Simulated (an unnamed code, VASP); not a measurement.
# Cross-check of Sb (Antimony) between VASP and the unnamed code

Wanted: the spread between two codes on one cell, functional and k mesh. Of the first pair: The structure shown is the start of the unnamed-code relaxation below; VASP solves that cell, so the two are compared at the walk's first step.

Method: plane waves, with VASP 6.6.1 beside it; r2SCAN, in the unnamed code.

**1. The structure**

The structure is trigonal, space group R-3m (No. 166). The conventional cell has a = 4.363 Å, b = 4.363 Å, c = 11.672 Å, α = 90.00°, β = 90.00°, γ = 120.00°. Nearest to Sb lie 3 Sb at 2.94 Å.

**2. The unnamed code: relaxation, r2SCAN**

The unnamed code runs on its default PAW (the set named soft_2) files.

The two programs are compared at the cell with which this relaxation starts, whose forces are those of its first step.

input.yaml reads:

```yaml
crystal:
  lattice:
    - [2.1812758383, 1.2593601924, 3.8907428472]
    - [-2.1812758383, 1.2593601924, 3.8907428472]
    - [0.0, -2.5187203848, 3.8907428473]
  atoms:
    - { symbol: Sb, position: [0.2313726856, 0.2313726856, 0.2313726856] }
    - { symbol: Sb, position: [0.7686273144, 0.7686273144, 0.7686273144] }
kpoints:
  mp_grid: { grid: [15, 15, 15] }
hamiltonian:
  xc: r2scan
scf:
  occupations: { method: methfessel_paxton, width: 0.2 }
output:
  forces: true
  stress: true
  eigenvalues: true
relax:
  adjacent_minimum: "off"
  f_tol: 0.001
  max_steps: 60
  cell: { stress_tol: 0.01, fix: [volume] }
```

Command:

```
$ dft run input.yaml --threads 4 --pin off --max-ram 8192MiB --backend cpu --events-out ev --progress --plain --runs-dir out
```

Numbers of over 12 decimals in the logs are rounded to 6 here.

What it wrote:

```text
Engine: dft, x86_64-unknown-linux-gnu
Pseudopotentials: kind: paw
Pseudopotential: Sb, paw, valence charge 15, recommended cutoff 500 eV (meta_gga), Sb.paw
Functional definition: r2SCAN
  parameter k0 = 0.174
  parameter k1 = 0.065
  parameter a1 = 4.9479
  exchange = r2scan_x(k0 = k0, k1 = k1, a1 = a1)
  correlation = r2scan_c
Crystal: 2 atoms, lattice volume = 64.128 Å³
Basis set: ecut = 500 eV, 1593 PW (Γ), exchange–correlation on 144×144×144 points (64 copies of the dense FFT grid, shifted against one another)
Bands: 19, of which v1, the nominal top of the filled ones, is band 15 counted from 1 (14 counted from 0)
Symmetry: 12 space group operations
Space group: R-3m (ITA 166), of the structure as read, at distance tolerance 4.0e-5 Å
k-points: 344 of 3375
Non-local potential: Sb, projectors of the file, l = 0: 2, l = 1: 2, l = 2: 2, l = 3: 2
PAW form: soft (Blöchl's): semilocal exchange-correlation on the pseudo side does not see the compensation charge
PAW frozen core: Sb, regenerated for the run's functional (the file was generated under x = pbe(κ = 0.804, μ = 0.219515), c = pbe(β = 0.066725))
PAW one-centre angular grid: Sb, 590 points (default); XC on 160 Gauss nodes
Initial density: superposition of atomic densities (neutral atoms: chi_scale 0, normalization atom), corrected by the library's trained network
Initial wavefunctions: pseudopotential atomic-orbital guess
Functional: x = r2scan, c = r2scan; τ floored in thin density (d = 2e-4 eV/Å³)
SCF iter   1: F=—  HF=-12998.238138 eV  |F-HF|=—  |Δ(HF+E_count)|=         —  Δρ=5.16e-3  dr2=9.89e-3  dr2_τ=1.56e-3  ethr=1.77e-3  ⟨swp⟩=5.8  Hψ=32622  notcnv=0
preconditioner: auto → Kerker (q_TF=auto, 2.404 Å⁻¹)  [metal: Δε(μ)=0.094 eV  Ē_g=8.896 eV  σ=0.200 eV  W_gap=0.36  n_scr=14 (ndim 8)  ℏωp=14.7 eV  f_vac=0.004  D(μ)=0.07/eV (n_scr^D=0)]
SCF iter   2: F=—  HF=-12998.247045 eV  |F-HF|=—  |Δ(HF+E_count)|=   8.91e-3  S|Δr|=    0.00e0  Δρ=2.92e-3  dr2=3.61e-3  dr2_τ=4.86e-5  ethr=3.30e-5  ⟨swp⟩=2.9  Hψ=14295  notcnv=0
SCF iter   3: F=—  HF=-12998.247888 eV  |F-HF|=—  |Δ(HF+E_count)|=   8.43e-4  S|Δr|=    0.00e0  Δρ=6.43e-4  dr2=2.40e-4  dr2_τ=7.92e-6  ethr=1.20e-5  ⟨swp⟩=3.0  Hψ=11753  notcnv=0
SCF iter   4: F=—  HF=-12998.247889 eV  |F-HF|=—  |Δ(HF+E_count)|=   7.44e-7  S|Δr|=    0.00e0  Δρ=1.72e-4  dr2=2.68e-5  dr2_τ=3.40e-7  ethr=7.99e-7  ⟨swp⟩=3.0  Hψ=11896  notcnv=0
SCF iter   5: F=—  HF=-12998.247893 eV  |F-HF|=—  |Δ(HF+E_count)|=   4.75e-6  S|Δr|=    0.00e0  Δρ=6.19e-5  dr2=3.42e-6  dr2_τ=6.53e-8  ethr=8.93e-8  ⟨swp⟩=2.0  Hψ=7909  notcnv=0
SCF iter   6: F=—  HF=-12998.247894 eV  |F-HF|=—  |Δ(HF+E_count)|=   8.78e-7  S|Δr|=    0.00e0  Δρ=1.64e-5  dr2=1.71e-7  dr2_τ=6.73e-9  ethr=1.14e-8  ⟨swp⟩=3.0  Hψ=11748  notcnv=0
SCF iter   7: F=-12998.247894 eV  HF=-12998.247894 eV  |F-HF|=5.90e-9  |Δ(HF+E_count)|=   1.45e-7  S|Δr|=    0.00e0  Δρ=5.77e-6  dr2=1.68e-8  dr2_τ=5.92e-10  ethr=3.33e-10  ⟨swp⟩=6.2  Hψ=29713  notcnv=0
SCF 1 converged in 7 iterations: F = -12998.247894 eV  dr2 = 1.68e-8
  greatest PAW one-centre occupation: 0.994 electrons in one spin orbital (limit 2), on the Sb atom at site 1 (counted from 0), in its partial waves of l = 2
relax step   1: F+E_penalty+E_count = -12998.24789445 eV  Δ(F+E_penalty+E_count) = +0.000e0 eV  max|allowed force component| = 8.116e-2 eV/Å  Δτ_max = 0.0000 Å  P = -0.770 GPa  Ω = 64.128 Å³  fix = [volume]  reactions: volume -0.770 GPa  (7 SCF iters, dr2 threshold 1.00e-7 eV, accepted)
[...]
relax step   4: F+E_penalty+E_count = -12998.24897523 eV  Δ(F+E_penalty+E_count) = -4.612e-5 eV  max|allowed force component| = 1.497e-2 eV/Å  Δτ_max = 0.0004 Å  P = -0.418 GPa  Ω = 64.128 Å³  fix = [volume]  reactions: volume -0.418 GPa  (5 SCF iters, dr2 threshold 2.03e-8 eV, accepted)
[...]
relax step   5: F+E_penalty+E_count = -12998.24899798 eV  Δ(F+E_penalty+E_count) = -2.275e-5 eV  max|allowed force component| = 2.214e-4 eV/Å  Δτ_max = 0.0011 Å  P = -0.396 GPa  Ω = 64.128 Å³  energy of the carried Pulay correction = +9.292e-19 eV  fix = [volume]  reactions: volume -0.396 GPa  (4 SCF iters, dr2 threshold 1.40e-8 eV, accepted)
[...]
relax step   6: F+E_penalty+E_count = -12998.24899880 eV  Δ(F+E_penalty+E_count) = -8.207e-7 eV  max|allowed force component| = 1.841e-4 eV/Å  Δτ_max = 0.0000 Å  P = -0.396 GPa  Ω = 64.128 Å³  fix = [volume]  reactions: volume -0.396 GPa  stress off target by 1.17e-3 GPa on what of the cell is left free  SCF on the basis re-selected at this cell (its energy is not comparable with the rows above)  (7 SCF iters)
basis re-selected at this cell: Δ(F+E_penalty+E_count) = -8.207e-7 eV, ΔP = +0.000 GPa vs the last step (what re-selecting the basis moved, of the pressure what is left beyond the Pulay correction that the steps carried, after the strain that the cell walked since its last selection, with what the two solves' SCF thresholds leave and, on support functions, any second-order correction that the steps lacked; it is no m [...]
SCF converged after 7 iterations
Stability not checked: this state was not tested for a lower state beside it, because cold or Methfessel-Paxton smearing, or corrected tetrahedra, fill the levels in a way that the test cannot read (fill_not_monotonic; see scf.lower_state_search)
Free energy (F): -12998.248999 eV
Harris-Foulkes:  -12998.248999 eV  (|F-HF|=1.46e-11)
Internal energy: -12998.250669 eV  (E = F + TS)
E sigma→0 (E₀):  -12998.249416 eV
Entropy (-TS):   0.001670 eV (0.835 meV/atom)
Fermi energy:    9.272936 eV
Step filling:    the computed levels leave a gap of 0.0626 eV = 0.3 smearing widths at the electron count; against every level under it full and every level over it empty, smearing changes F+E_penalty+E_count by +0.343 meV and its σ→0 estimate by -0.074 meV
--- Per-component energies (eV) ---
  E_band       = -383.306959
  E_kinetic    = 411.302413
  E_local      = -3303.692471  (includes V_loc(G=0)·N_el)
  E_nonlocal   = 725.682144
  E_hartree    = 1493.485730
  E_xc         = -253.925694
  E_vxc        = -204.472470  (∫ρ·V_xc dr)
  E_paw        = -9203.512710  (= ΣΔE_a)
  E_vpaw       = -1012.937296  (= ΣTr[D̂ρ^β])
  E_aug_tail   = -0.000001  (compensation charges beyond the density's cutoff)
  E_vtau       = 13.839271  (kinetic-family band-sum trace: ∫τ·v_τ [+ j·A + Jᵃ·Aᵃ] dr)
  E_ewald      = -2868.602153
  E_core_change = 1.012074  (= ΣΔE_core)
  E_smearing   = 0.001670  (= −TS)
  E_closure    = -0.000000  (closes the sum)
  Σ components = -12998.248999   (vs F -12998.248999, Δ=0.00e0)
--- Forces (eV/Å), atoms counted from 1 ---
  atom   1  Sb     0.00000000    -0.00000000    -0.00018412
  atom   2  Sb     0.00000000     0.00000000     0.00018412
  max |Σ_I F_I| component: 4.63e-18 eV/Å
--- Stress (GPa, compression-positive) ---
       -0.395464      -0.000000      -0.000000
       -0.000000      -0.395464      -0.000000
       -0.000000      -0.000000      -0.397217
  P = ⅓ Tr σ = -0.3960 GPa (-3.960 kbar)
--- Band table (eV; the first three rows and the last of 344) ---
  k-point 0: bands = [... 11 lower, 4.0257, 6.9430, 7.3098, 7.3098, 11.0303, 11.7680, 11.7680, 14.8885]
  k-point 1: bands = [... 11 lower, 3.8204, 6.9760, 7.2886, 7.3442, 11.0672, 11.6455, 11.6842, 14.5720]
  k-point 2: bands = [... 11 lower, 3.2868, 6.9845, 7.2315, 7.4974, 11.0325, 11.3685, 11.4419, 14.1950]
  k-point 343: bands = [... 11 lower, 0.2504, 7.0284, 7.5699, 9.0275, 9.6023, 9.7701, 11.0992, 16.0928]
--- Relaxed structure (5 steps of the walk, 5 accepted, 1 SCFs on fresh bases) ---
  F+E_penalty+E_count = -12998.24899880 eV   max|allowed force component| = 1.841e-4 eV/Å   (the final SCF, on the basis selected at the relaxed cell)
  cell:  # Å, volume = 64.1275 Å³
    - [2.173423, 1.254827, 3.918908]
    - [-2.173423, 1.254827, 3.918908]
    - [0, -2.509653, 3.918908]
  atoms:
    - { symbol: Sb, position: [0.230544, 0.230544, 0.230544] }
    - { symbol: Sb, position: [0.769456, 0.769456, 0.769456] }
```

Wall time 3.4 min (4 threads of Intel Xeon at 2.50GHz (Skylake/Cascade Lake), shared host); peak memory 0.97 GiB.

**3. VASP: single point, r2SCAN, start cell, pair 1**

The same cell, functional, mesh and smearing now go to VASP, with its own data sets.

Lines of VASP's logs that name or quote its potential files are left out.

INCAR reads:

```
SYSTEM = Sb
PREC = Accurate
ENCUT = 440
EDIFF = 1E-06
NELM = 120
ISMEAR = 1
SIGMA = 0.2
LREAL = .FALSE.
ALGO = Normal
METAGGA = R2SCAN
LASPH = .TRUE.
NBANDS = 11
LORBIT = 11
LWAVE = .FALSE.
LCHARG = .FALSE.
ISIF = 2
GGA_COMPAT = .FALSE.
LMIXTAU = .TRUE.
KPAR = 2
```

POSCAR reads:

```
Sb
1.0
    2.1812760000      1.2593600000      3.8907430000
   -2.1812760000      1.2593600000      3.8907430000
    0.0000000000     -2.5187200000      3.8907430000
Sb
2
Direct
    0.2313726881      0.2313726881      0.2313726881
    0.7686273119      0.7686273119      0.7686273119
```

KPOINTS reads:

```
Automatic mesh
0
Gamma
15 15 15
0 0 0
```

PAW data sets: Sb (PBE family, release 64).

Command:

```
$ mpirun -np 2 vasp_std
```

What it wrote:

```text
[banner, memory and clock lines left out]
running    2 mpi-ranks, on    1 nodes
 distrk:  each k-point on    1 cores,    2 groups
 distr:  one band on    1 cores,    1 groups

 POSCAR found type information on POSCAR Sb
 POSCAR found :  1 types and       2 ions
|                                                                             |
|               ----> ADVICE to this user running VASP <----                  |
|                                                                             |
|     You enforced a specific xc type in the INCAR file but a different       |
|     [... a line on the potential file left out ...]
|     I HOPE YOU KNOW WHAT YOU ARE DOING!                                     |
|                                                                             |

 LDA part: xc-table for (None), standard interpolation
 POSCAR, INCAR and KPOINTS ok, starting setup
 FFT: planning ... GRIDC
 FFT: planning ... GRID_SOFT
 FFT: planning ... GRID
 WAVECAR not read
 entering main loop
       N       E                     dE             d eps       ncg     rms          rms(c)
DAV:   1    -0.116999512666E+02   -0.11700E+02   -0.33840E+03  7568   0.645E+02
DAV:   2    -0.508891389161E+02   -0.39189E+02   -0.37850E+02 10163   0.109E+02
DAV:   3    -0.526510512930E+02   -0.17619E+01   -0.17509E+01  9272   0.259E+01
DAV:   4    -0.526657631692E+02   -0.14712E-01   -0.14709E-01  8533   0.284E+00
DAV:   5    -0.526659363638E+02   -0.17319E-03   -0.17319E-03  8872   0.342E-01    0.248E+00
DAV:   6    -0.513570342136E+02    0.13089E+01   -0.20323E-01  8069   0.323E+00    0.183E+00
DAV:   7    -0.514028473767E+02   -0.45813E-01   -0.50885E-02  7805   0.229E+00    0.774E-01
DAV:   8    -0.513492483335E+02    0.53599E-01   -0.10098E-01  7634   0.265E+00    0.224E-01
DAV:   9    -0.513864702877E+02   -0.37222E-01   -0.18788E-02  7850   0.108E+00    0.888E-02
DAV:  10    -0.513861125567E+02    0.35773E-03   -0.30677E-04  8921   0.146E-01    0.418E-02
DAV:  11    -0.513883381585E+02   -0.22256E-02   -0.32619E-03  7712   0.472E-01    0.104E-02
DAV:  12    -0.513885692690E+02   -0.23111E-03   -0.14145E-04  8309   0.959E-02    0.195E-02
DAV:  13    -0.513885693128E+02   -0.43786E-07   -0.25162E-06  8816   0.119E-02
   1 F= -.51388569E+02 E0= -.51389146E+02  d E =0.173128E-02
```

(Part 1 of 2 ends here.)

[Lines on the potential files, build, host, timing and source positions are cut from VASP's logs without a mark.]

[Logs are printed without paths, hosts, clocks, repeated set-up lines and the standing remarks that a program may print on its own settings, such as how far it seeks lower states.]

[Hosts, paths, dates, database ids (printed as entryN), source tags and the programs' standing remarks are cut or masked in the printed files.]

[VASP runs that did not converge can be left out without a line of their own.]
